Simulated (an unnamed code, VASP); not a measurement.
# MoSe2 in two plane-wave programs, part 2 of 2

One calculation is typed for both programs; each brings its own data sets. How far apart do they land? The structure shown comes from an earlier run, which isn't shown and may have moved the atoms alone.

VASP 6.6.1 and the unnamed code.

So far: Starting point; the unnamed code: elastic constants, PBEsol.

## Step 3: VASP: elastic constants, PBEsol

Level of this step: PBEsol, no spin polarisation; plane waves and PAW (Mo_sv, Se) (VASP).

The same cell, functional, mesh and smearing now go to VASP, with its own data sets.

Lines of VASP's logs that name or quote its potential files are left out.

File INCAR:

```
SYSTEM = MoSe2
PREC = Accurate
ENCUT = 500
EDIFF = 1E-08
NELM = 120
ISMEAR = 0
SIGMA = 0.02
LREAL = .FALSE.
ALGO = Normal
GGA = PS
NBANDS = 32
LASPH = .TRUE.
LORBIT = 11
LWAVE = .FALSE.
LCHARG = .FALSE.
ISIF = 3
IBRION = 6
NFREE = 2
POTIM = 0.015
NSW = 1
GGA_COMPAT = .FALSE.
EFERMI = MIDGAP
KPAR = 2
```

File POSCAR:

```
MoSe2
1.0
    3.2692171045      0.0000000000      0.0000000000
   -1.6346085522      2.8312250630      0.0000000000
    0.0000000000      0.0000000000     13.1262353816
Mo Se
2 4
Direct
    0.6666666666      0.3333333332      0.7500000000
    0.3333333332      0.6666666666      0.2500000000
    0.3333333332      0.6666666666      0.8767966262
    0.6666666666      0.3333333332      0.3767966262
    0.3333333332      0.6666666666      0.6232033738
    0.6666666666      0.3333333332      0.1232033738
```

File KPOINTS:

```
Automatic mesh
0
Gamma
9 9 2
0 0 0
```

PAW data sets: Mo_sv and Se (PBE family, release 64).

Run with:

```bash
$ mpirun -np 2 vasp_std
```

Numbers of over 12 decimals in the logs are rounded to 6 here.

Output:

```text
[banner, memory and clock lines left out]
running    2 mpi-ranks, on    1 nodes
 distrk:  each k-point on    1 cores,    2 groups
 distr:  one band on    1 cores,    1 groups

 POSCAR found type information on POSCAR MoSe
 POSCAR found :  2 types and       6 ions
|                                                                             |
|               ----> ADVICE to this user running VASP <----                  |
|                                                                             |
|     You enforced a specific xc type in the INCAR file but a different       |
|     [... a line on the potential file left out ...]
|     I HOPE YOU KNOW WHAT YOU ARE DOING!                                     |
|                                                                             |

 LDA part: xc-table for (Slater+PW92), standard interpolation
 POSCAR, INCAR and KPOINTS ok, starting setup
 FFT: planning ... GRIDC
 FFT: planning ... GRID_SOFT
 FFT: planning ... GRID
 WAVECAR not read
 entering main loop
       N       E                     dE             d eps       ncg     rms          rms(c)
DAV:   1     0.425969535346E+03    0.42597E+03   -0.28453E+04  1728   0.147E+03
DAV:   2    -0.221962570958E+02   -0.44817E+03   -0.43612E+03  1928   0.368E+02
DAV:   3    -0.449068182634E+02   -0.22711E+02   -0.22413E+02  1944   0.722E+01
DAV:   4    -0.453654865525E+02   -0.45867E+00   -0.45726E+00  1896   0.968E+00
DAV:   5    -0.453762551002E+02   -0.10769E-01   -0.10756E-01  1976   0.122E+00    0.272E+01
DAV:   6    -0.439916145509E+02    0.13846E+01   -0.13748E+01  1680   0.200E+01    0.757E+00
DAV:   7    -0.436449754022E+02    0.34664E+00   -0.88285E+00  1688   0.139E+01    0.697E+00
DAV:   8    -0.432645430061E+02    0.38043E+00   -0.14286E+00  1856   0.632E+00    0.177E+00
DAV:   9    -0.432666033374E+02   -0.20603E-02   -0.13065E-01  1984   0.173E+00    0.101E+00
DAV:  10    -0.432619501047E+02    0.46532E-02   -0.27565E-02  1864   0.996E-01    0.129E-01
DAV:  11    -0.432620996235E+02   -0.14952E-03   -0.98129E-04  1960   0.164E-01    0.642E-02
DAV:  12    -0.432620643251E+02    0.35298E-04   -0.27742E-04  1928   0.926E-02    0.176E-02
DAV:  13    -0.432620725348E+02   -0.82097E-05   -0.38027E-05  1896   0.315E-02    0.148E-02
DAV:  14    -0.432620726219E+02   -0.87117E-07   -0.69207E-06  2000   0.136E-02    0.197E-03
DAV:  15    -0.432620727181E+02   -0.96145E-07   -0.31128E-07  1912   0.283E-03    0.315E-03
DAV:  16    -0.432620727084E+02    0.96443E-08   -0.12543E-07  1864   0.203E-03    0.452E-04
DAV:  17    -0.432620727145E+02   -0.61145E-08   -0.10000E-08  1240   0.453E-04
   1 F= -.43262073E+02 E0= -.43262073E+02  d E =0.000000E+00
[... from here on, the cycles between the ionic steps are left out ...]
   2 F= -.43247454E+02 E0= -.43247454E+02  d E =0.000000E+00
  14 F= -.43260041E+02 E0= -.43260041E+02  d E =0.000000E+00
  15 F= -.43260041E+02 E0= -.43260041E+02  d E =0.000000E+00
  16 F= -.43258995E+02 E0= -.43258995E+02  d E =0.000000E+00
  17 F= -.43258995E+02 E0= -.43258995E+02  d E =0.000000E+00
  18 F= -.43261104E+02 E0= -.43261104E+02  d E =0.000000E+00
  19 F= -.43261104E+02 E0= -.43261104E+02  d E =0.000000E+00
  20 F= -.43261069E+02 E0= -.43261069E+02  d E =0.000000E+00
 Finite differences progress:
  Degree of freedom:  10/ 10
  Displacement:        1/  2
  Total:              19/ 20
 bond charge predicted
       N       E                     dE             d eps       ncg     rms          rms(c)
DAV:   1    -0.432579273146E+02    0.31415E-02   -0.81155E-01  1560   0.309E+00    0.544E-01
DAV:   2    -0.432596763518E+02   -0.17490E-02   -0.23185E-02  1904   0.574E-01    0.239E-01
DAV:   3    -0.432596333022E+02    0.43050E-04   -0.38666E-04  1712   0.106E-01    0.135E-01
DAV:   4    -0.432596258961E+02    0.74062E-05   -0.11723E-04  1872   0.519E-02    0.213E-02
DAV:   5    -0.432596221688E+02    0.37273E-05   -0.43953E-05  1880   0.363E-02    0.112E-02
DAV:   6    -0.432596206778E+02    0.14909E-05   -0.76879E-06  1920   0.132E-02    0.424E-03
DAV:   7    -0.432596205334E+02    0.14443E-06   -0.79092E-07  1856   0.425E-03    0.270E-03
DAV:   8    -0.432596205584E+02   -0.25050E-07   -0.17487E-07  1752   0.273E-03    0.660E-04
DAV:   9    -0.432596205530E+02    0.54597E-08   -0.37839E-08  1448   0.957E-04
  21 F= -.43259621E+02 E0= -.43259621E+02  d E =0.000000E+00
 Finite differences progress:
  Degree of freedom:  10/ 10
  Displacement:        2/  2
  Total:              20/ 20
```

Hardware: 2 MPI ranks of Intel Xeon Platinum 8488C (Sapphire Rapids), shared host.

OUTCAR, selected parts (step 3):

```text
ion  position               nearest neighbor table
   1  0.667  0.333  0.750-   3 2.52   5 2.52   3 2.52   5 2.52   3 2.52   5 2.52
   2  0.333  0.667  0.250-   4 2.52   6 2.52   4 2.52   6 2.52   4 2.52   6 2.52
   3  0.333  0.667  0.877-   1 2.52   1 2.52   1 2.52
   4  0.667  0.333  0.377-   2 2.52   2 2.52   2 2.52
   5  0.333  0.667  0.623-   1 2.52   1 2.52   1 2.52
   6  0.667  0.333  0.123-   2 2.52   2 2.52   2 2.52

  LATTYP: Found a hexagonal cell.
 ALAT       =     3.2692171045
 C/A-ratio  =     4.0151005461

 Subroutine GETGRP returns: Found 24 space group operations
 (whereof 12 operations were pure point group operations)

The static configuration has the point symmetry D_3d.
 The point group associated with its full space group is D_6h.

 Found     24 irreducible k-points:

   k-points           NKPTS =     24   k-points in BZ     NKDIM =     24   number of bands    NBANDS=     32

   dimension x,y,z NGX =    24 NGY =   24 NGZ =   96
   dimension x,y,z NGXF=    48 NGYF=   48 NGZF=  192

   ENCUT  =  500.0 eV  36.75 Ry    6.06 a.u.   5.96  5.96 23.93*2*pi/ulx,y,z

   NELECT =      52.0000    total number of electrons

 k-points in reciprocal lattice and weights: Automatic mesh
   0.00000000  0.00000000  0.00000000       0.006
   0.11111111  0.00000000  0.00000000       0.037
   0.22222222  0.00000000  0.00000000       0.037
   0.33333333  0.00000000  0.00000000       0.037
   0.44444444  0.00000000  0.00000000       0.037
   0.11111111  0.11111111  0.00000000       0.037
   0.22222222  0.11111111  0.00000000       0.074
   0.33333333  0.11111111  0.00000000       0.074
   0.44444444  0.11111111  0.00000000       0.037
[...]
0.33333333  0.22222222  0.50000000       0.074
   0.33333333  0.33333333  0.50000000       0.012

 average (electrostatic) potential at core
       1 -75.3645       2 -75.3625       3 -52.0265       4 -52.0191       5 -52.0289
       6 -52.0171

 E-fermi :   6.6977

 k-point     1 :       0.0000    0.0000    0.0000
  band No.  band energies     occupation
    ...
     22       4.7717      2.00000
     23       4.7717      2.00000
     24       5.1115      2.00000
     25       5.3011      2.00000
     26       6.2018      2.00000
     27       8.8342      0.00000
     28       8.8342      0.00000
     29       8.8888      0.00000
     30       8.8888      0.00000
     31       9.0478      0.00000
    ...

 k-point     2 :       0.1111    0.0000    0.0000
  band No.  band energies     occupation
    ...
     22       4.4981      2.00000
     23       4.7406      2.00000
     24       5.1492      2.00000
     25       5.5751      2.00000
     26       5.9445      2.00000
     27       8.3919      0.00000
     28       8.4388      0.00000
     29       8.5313      0.00000
     30       8.6535      0.00000
     31       8.7642      0.00000
    ...

 k-point     3 :       0.2222    0.0000    0.0000
  band No.  band energies     occupation
    ...
     22       4.3569      2.00000
     23       4.3883      2.00000
     24       5.0434      2.00000
     25       5.1093      2.00000
     26       5.2393      2.00000
     27       7.5117      0.00000
     28       8.2113      0.00000
     29       8.2407      0.00000
     30       8.2940      0.00000
     31       8.4572      0.00000
    ...

 Eigenvectors and eigenvalues of the dynamical matrix
 ----------------------------------------------------

   1 f  =   10.609328 THz    66.660372 2PiTHz  353.889078 cm-1    43.876634 meV
             X         Y         Z           dx          dy          dz
      1.634609  0.943742  9.844677     0.000000   -0.000000    0.557906
     -0.000000  1.887483  3.281559     0.000000   -0.000000   -0.557906
     -0.000000  1.887483 11.509039    -0.000000    0.000000   -0.307197
      1.634609  0.943742  4.945921    -0.000000    0.000000    0.307197
     -0.000000  1.887483  8.180314    -0.000000    0.000000   -0.307197
      1.634609  0.943742  1.617196    -0.000000    0.000000    0.307197

   2 f  =   10.533154 THz    66.181761 2PiTHz  351.348210 cm-1    43.561607 meV
             X         Y         Z           dx          dy          dz
      1.634609  0.943742  9.844677     0.000000   -0.000000    0.557690
     -0.000000  1.887483  3.281559    -0.000000    0.000000    0.557690
     -0.000000  1.887483 11.509039    -0.000000    0.000000   -0.307393
      1.634609  0.943742  4.945921     0.000000   -0.000000   -0.307393
     -0.000000  1.887483  8.180314    -0.000000    0.000000   -0.307393
      1.634609  0.943742  1.617196     0.000000   -0.000000   -0.307393

   3 f  =    8.584002 THz    53.934876 2PiTHz  286.331488 cm-1    35.500564 meV
             X         Y         Z           dx          dy          dz
      1.634609  0.943742  9.844677    -0.327256   -0.451698    0.000000
     -0.000000  1.887483  3.281559    -0.327256   -0.451698    0.000000
     -0.000000  1.887483 11.509039     0.180297    0.248856   -0.000000
      1.634609  0.943742  4.945921     0.180297    0.248856   -0.000000
     -0.000000  1.887483  8.180314     0.180297    0.248856    0.000000
      1.634609  0.943742  1.617196     0.180297    0.248856   -0.000000

   4 f  =    8.584002 THz    53.934876 2PiTHz  286.331488 cm-1    35.500564 meV
             X         Y         Z           dx          dy          dz
      1.634609  0.943742  9.844677     0.451698   -0.327256   -0.000000
     -0.000000  1.887483  3.281559     0.451698   -0.327256    0.000000
     -0.000000  1.887483 11.509039    -0.248856    0.180297    0.000000
      1.634609  0.943742  4.945921    -0.248856    0.180297    0.000000
     -0.000000  1.887483  8.180314    -0.248856    0.180297    0.000000
      1.634609  0.943742  1.617196    -0.248856    0.180297    0.000000

   5 f  =    8.581807 THz    53.921085 2PiTHz  286.258277 cm-1    35.491487 meV
             X         Y         Z           dx          dy          dz
      1.634609  0.943742  9.844677    -0.327568   -0.452130    0.000000
     -0.000000  1.887483  3.281559     0.327568    0.452130   -0.000000
     -0.000000  1.887483 11.509039     0.180012    0.248465   -0.000000
      1.634609  0.943742  4.945921    -0.180012   -0.248465    0.000000
     -0.000000  1.887483  8.180314     0.180012    0.248465    0.000000
      1.634609  0.943742  1.617196    -0.180012   -0.248465   -0.000000

   6 f  =    8.581807 THz    53.921085 2PiTHz  286.258277 cm-1    35.491487 meV
             X         Y         Z           dx          dy          dz
      1.634609  0.943742  9.844677    -0.452130    0.327568    0.000000
     -0.000000  1.887483  3.281559     0.452130   -0.327568    0.000000
     -0.000000  1.887483 11.509039     0.248465   -0.180012   -0.000000
      1.634609  0.943742  4.945921    -0.248465    0.180012   -0.000000
     -0.000000  1.887483  8.180314     0.248465   -0.180012   -0.000000
      1.634609  0.943742  1.617196    -0.248465    0.180012   -0.000000

   7 f  =    7.270998 THz    45.685026 2PiTHz  242.534377 cm-1    30.070417 meV
             X         Y         Z           dx          dy          dz
      1.634609  0.943742  9.844677    -0.000000    0.000000    0.000000
     -0.000000  1.887483  3.281559     0.000000    0.000000    0.000000
     -0.000000  1.887483 11.509039     0.000000   -0.000000   -0.500000
      1.634609  0.943742  4.945921    -0.000000   -0.000000   -0.500000
     -0.000000  1.887483  8.180314    -0.000000    0.000000    0.500000
      1.634609  0.943742  1.617196     0.000000    0.000000    0.500000

   8 f  =    7.234045 THz    45.452842 2PiTHz  241.301751 cm-1    29.917591 meV
             X         Y         Z           dx          dy          dz
      1.634609  0.943742  9.844677     0.000000   -0.000000   -0.000000
     -0.000000  1.887483  3.281559     0.000000    0.000000    0.000000
     -0.000000  1.887483 11.509039    -0.000000    0.000000    0.500000
      1.634609  0.943742  4.945921    -0.000000   -0.000000   -0.500000
     -0.000000  1.887483  8.180314     0.000000   -0.000000   -0.500000
      1.634609  0.943742  1.617196     0.000000    0.000000    0.500000

   9 f  =    5.056015 THz    31.767881 2PiTHz  168.650517 cm-1    20.909990 meV
             X         Y         Z           dx          dy          dz
      1.634609  0.943742  9.844677    -0.000000    0.000000    0.000000
     -0.000000  1.887483  3.281559    -0.000000   -0.000000   -0.000000
     -0.000000  1.887483 11.509039    -0.293344   -0.404906    0.000000
      1.634609  0.943742  4.945921    -0.293344   -0.404906   -0.000000
     -0.000000  1.887483  8.180314     0.293344    0.404906    0.000000
      1.634609  0.943742  1.617196     0.293344    0.404906   -0.000000

  10 f  =    5.056015 THz    31.767881 2PiTHz  168.650517 cm-1    20.909990 meV
             X         Y         Z           dx          dy          dz
      1.634609  0.943742  9.844677    -0.000000   -0.000000   -0.000000
     -0.000000  1.887483  3.281559    -0.000000   -0.000000    0.000000
     -0.000000  1.887483 11.509039    -0.404906    0.293344   -0.000000
      1.634609  0.943742  4.945921    -0.404906    0.293344    0.000000
     -0.000000  1.887483  8.180314     0.404906   -0.293344   -0.000000
      1.634609  0.943742  1.617196     0.404906   -0.293344    0.000000

  11 f  =    5.023326 THz    31.562487 2PiTHz  167.560111 cm-1    20.774797 meV
             X         Y         Z           dx          dy          dz
      1.634609  0.943742  9.844677    -0.000000    0.000000    0.000000
     -0.000000  1.887483  3.281559     0.000000    0.000000    0.000000
     -0.000000  1.887483 11.509039    -0.293346   -0.404905    0.000000
      1.634609  0.943742  4.945921     0.293346    0.404905    0.000000
     -0.000000  1.887483  8.180314     0.293346    0.404905    0.000000
      1.634609  0.943742  1.617196    -0.293346   -0.404905    0.000000

  12 f  =    5.023326 THz    31.562487 2PiTHz  167.560111 cm-1    20.774797 meV
             X         Y         Z           dx          dy          dz
      1.634609  0.943742  9.844677    -0.000000   -0.000000   -0.000000
     -0.000000  1.887483  3.281559     0.000000    0.000000   -0.000000
     -0.000000  1.887483 11.509039    -0.404905    0.293346   -0.000000
      1.634609  0.943742  4.945921     0.404905   -0.293346   -0.000000
     -0.000000  1.887483  8.180314     0.404905   -0.293346   -0.000000
      1.634609  0.943742  1.617196    -0.404905    0.293346   -0.000000

  13 f  =    0.959493 THz     6.028670 2PiTHz   32.005229 cm-1     3.968141 meV
             X         Y         Z           dx          dy          dz
      1.634609  0.943742  9.844677    -0.000000   -0.000000   -0.434443
     -0.000000  1.887483  3.281559     0.000000   -0.000000    0.434443
     -0.000000  1.887483 11.509039    -0.000000   -0.000000   -0.394499
      1.634609  0.943742  4.945921     0.000000   -0.000000    0.394499
     -0.000000  1.887483  8.180314    -0.000000   -0.000000   -0.394499
      1.634609  0.943742  1.617196     0.000000   -0.000000    0.394499
    [... 43 further lines ...]
     -0.000000  1.887483  8.180314    -0.258211    0.298145    0.000000
      1.634609  0.943742  1.617196    -0.258211    0.298145    0.000000

 ELASTIC MODULI CONTR FROM IONIC RELAXATION (kBar)
 Direction    XX          YY          ZZ          XY          YZ          ZX
 --------------------------------------------------------------------------------
 XX        -382.3602   -234.1461   -844.9782     -0.0000      0.0000     -0.0000
 YY        -234.1461   -382.3602   -844.9782     -0.0000     -0.0000      0.0000
 ZZ        -844.9782   -844.9782  -2316.2397     -0.0000      0.0000      0.0000
 XY          -0.0000     -0.0000     -0.0000    -74.1071     -0.0000      0.0000
 YZ          -0.0000     -0.0000      0.0000     -0.0000  -1113.4957     -0.0000
 ZX          -0.0000      0.0000      0.0000     -0.0000     -0.0000  -1113.4942
 --------------------------------------------------------------------------------

 TOTAL ELASTIC MODULI (kBar)
 Direction    XX          YY          ZZ          XY          YZ          ZX
 --------------------------------------------------------------------------------
 XX        1822.0830    406.0322     68.5139      0.0000      0.0000     -0.0000
 YY         406.0322   1822.0830     68.5139      0.0000     -0.0000      0.0000
 ZZ          68.5139     68.5139    279.0715      0.0000      0.0000      0.0000
 XY           0.0000      0.0000      0.0000    708.0254     -0.0000      0.0000
 YZ          -0.0000     -0.0000      0.0000     -0.0000    134.0512      0.0000
 ZX          -0.0000      0.0000      0.0000     -0.0000      0.0000    134.0520
 --------------------------------------------------------------------------------

 total charge
# of ion       s       p       d       tot
------------------------------------------
    1        2.281   6.193   3.983  12.456
    2        2.281   6.193   3.983  12.456
    3        1.480   2.326   0.067   3.873
    4        1.480   2.326   0.067   3.873
    5        1.480   2.326   0.067   3.873
    6        1.480   2.326   0.067   3.873
--------------------------------------------------
tot         10.480  21.690   8.236  40.405

[... 3 further parts left out ...]
```

The last energy, forces, stress and levels in OUTCAR belong to the last displaced cell, not to the cell of POSCAR.

Levels, forces or a CONTCAR printed for this step are those of its last displaced cell, not of the structure at rest.

## Step 4: Comparison

Known differences besides the potentials themselves: the data sets hold 92 valence electrons in the unnamed code (on its default PAW (the set named soft_2) files) and 52 in VASP; the cutoff is 590 eV in the unnamed code and 500 eV in VASP; the unnamed code makes its cores anew for this functional, VASP keeps those of its PBE data sets; VASP takes each elastic constant from one size of strain, the unnamed code from those that its log lists. Total energies have different zeros and are not compared.

The two programs side by side:

```csv
quantity,unnamed code,VASP,difference
C11 (GPa),181.9,182.2,-0.16 %
C22 (GPa),181.9,182.2,-0.16 %
C33 (GPa),27.8,27.9,-0.31 %
C12 (GPa),40.3,40.6,-0.85 %
C13 (GPa),6.9,6.8,+0.37 %
C23 (GPa),6.9,6.8,+0.37 %
C44 (GPa),13.3,13.4,-0.59 %
C55 (GPa),13.3,13.4,-0.59 %
C66 (GPa),70.8,70.8,+0.05 %
```

## Step 5: What came out

```
difference in C12 (elastic constants, PBEsol) : -0.85 %
```

The difference in C12 is -0.85 % (elastic constants, PBEsol), within the 5 % picked in this series as the mark of a large difference. The data sets hold unlike numbers of valence electrons (92 in the unnamed code and 52 in VASP), so part of the differences may come from the potentials. How closely two codes agree says nothing of how well the functional describes the real material.

[Lines on the potential files, build, host, timing and source positions are cut from VASP's logs without a mark.]

[Logs are printed without paths, hosts, clocks, repeated set-up lines and the standing remarks that a program may print on its own settings, such as how far it seeks lower states.]

[Hosts, paths, dates, database ids (printed as entryN), source tags and the programs' standing remarks are cut or masked in the printed files.]

[VASP runs that did not converge can be left out without a line of their own.]
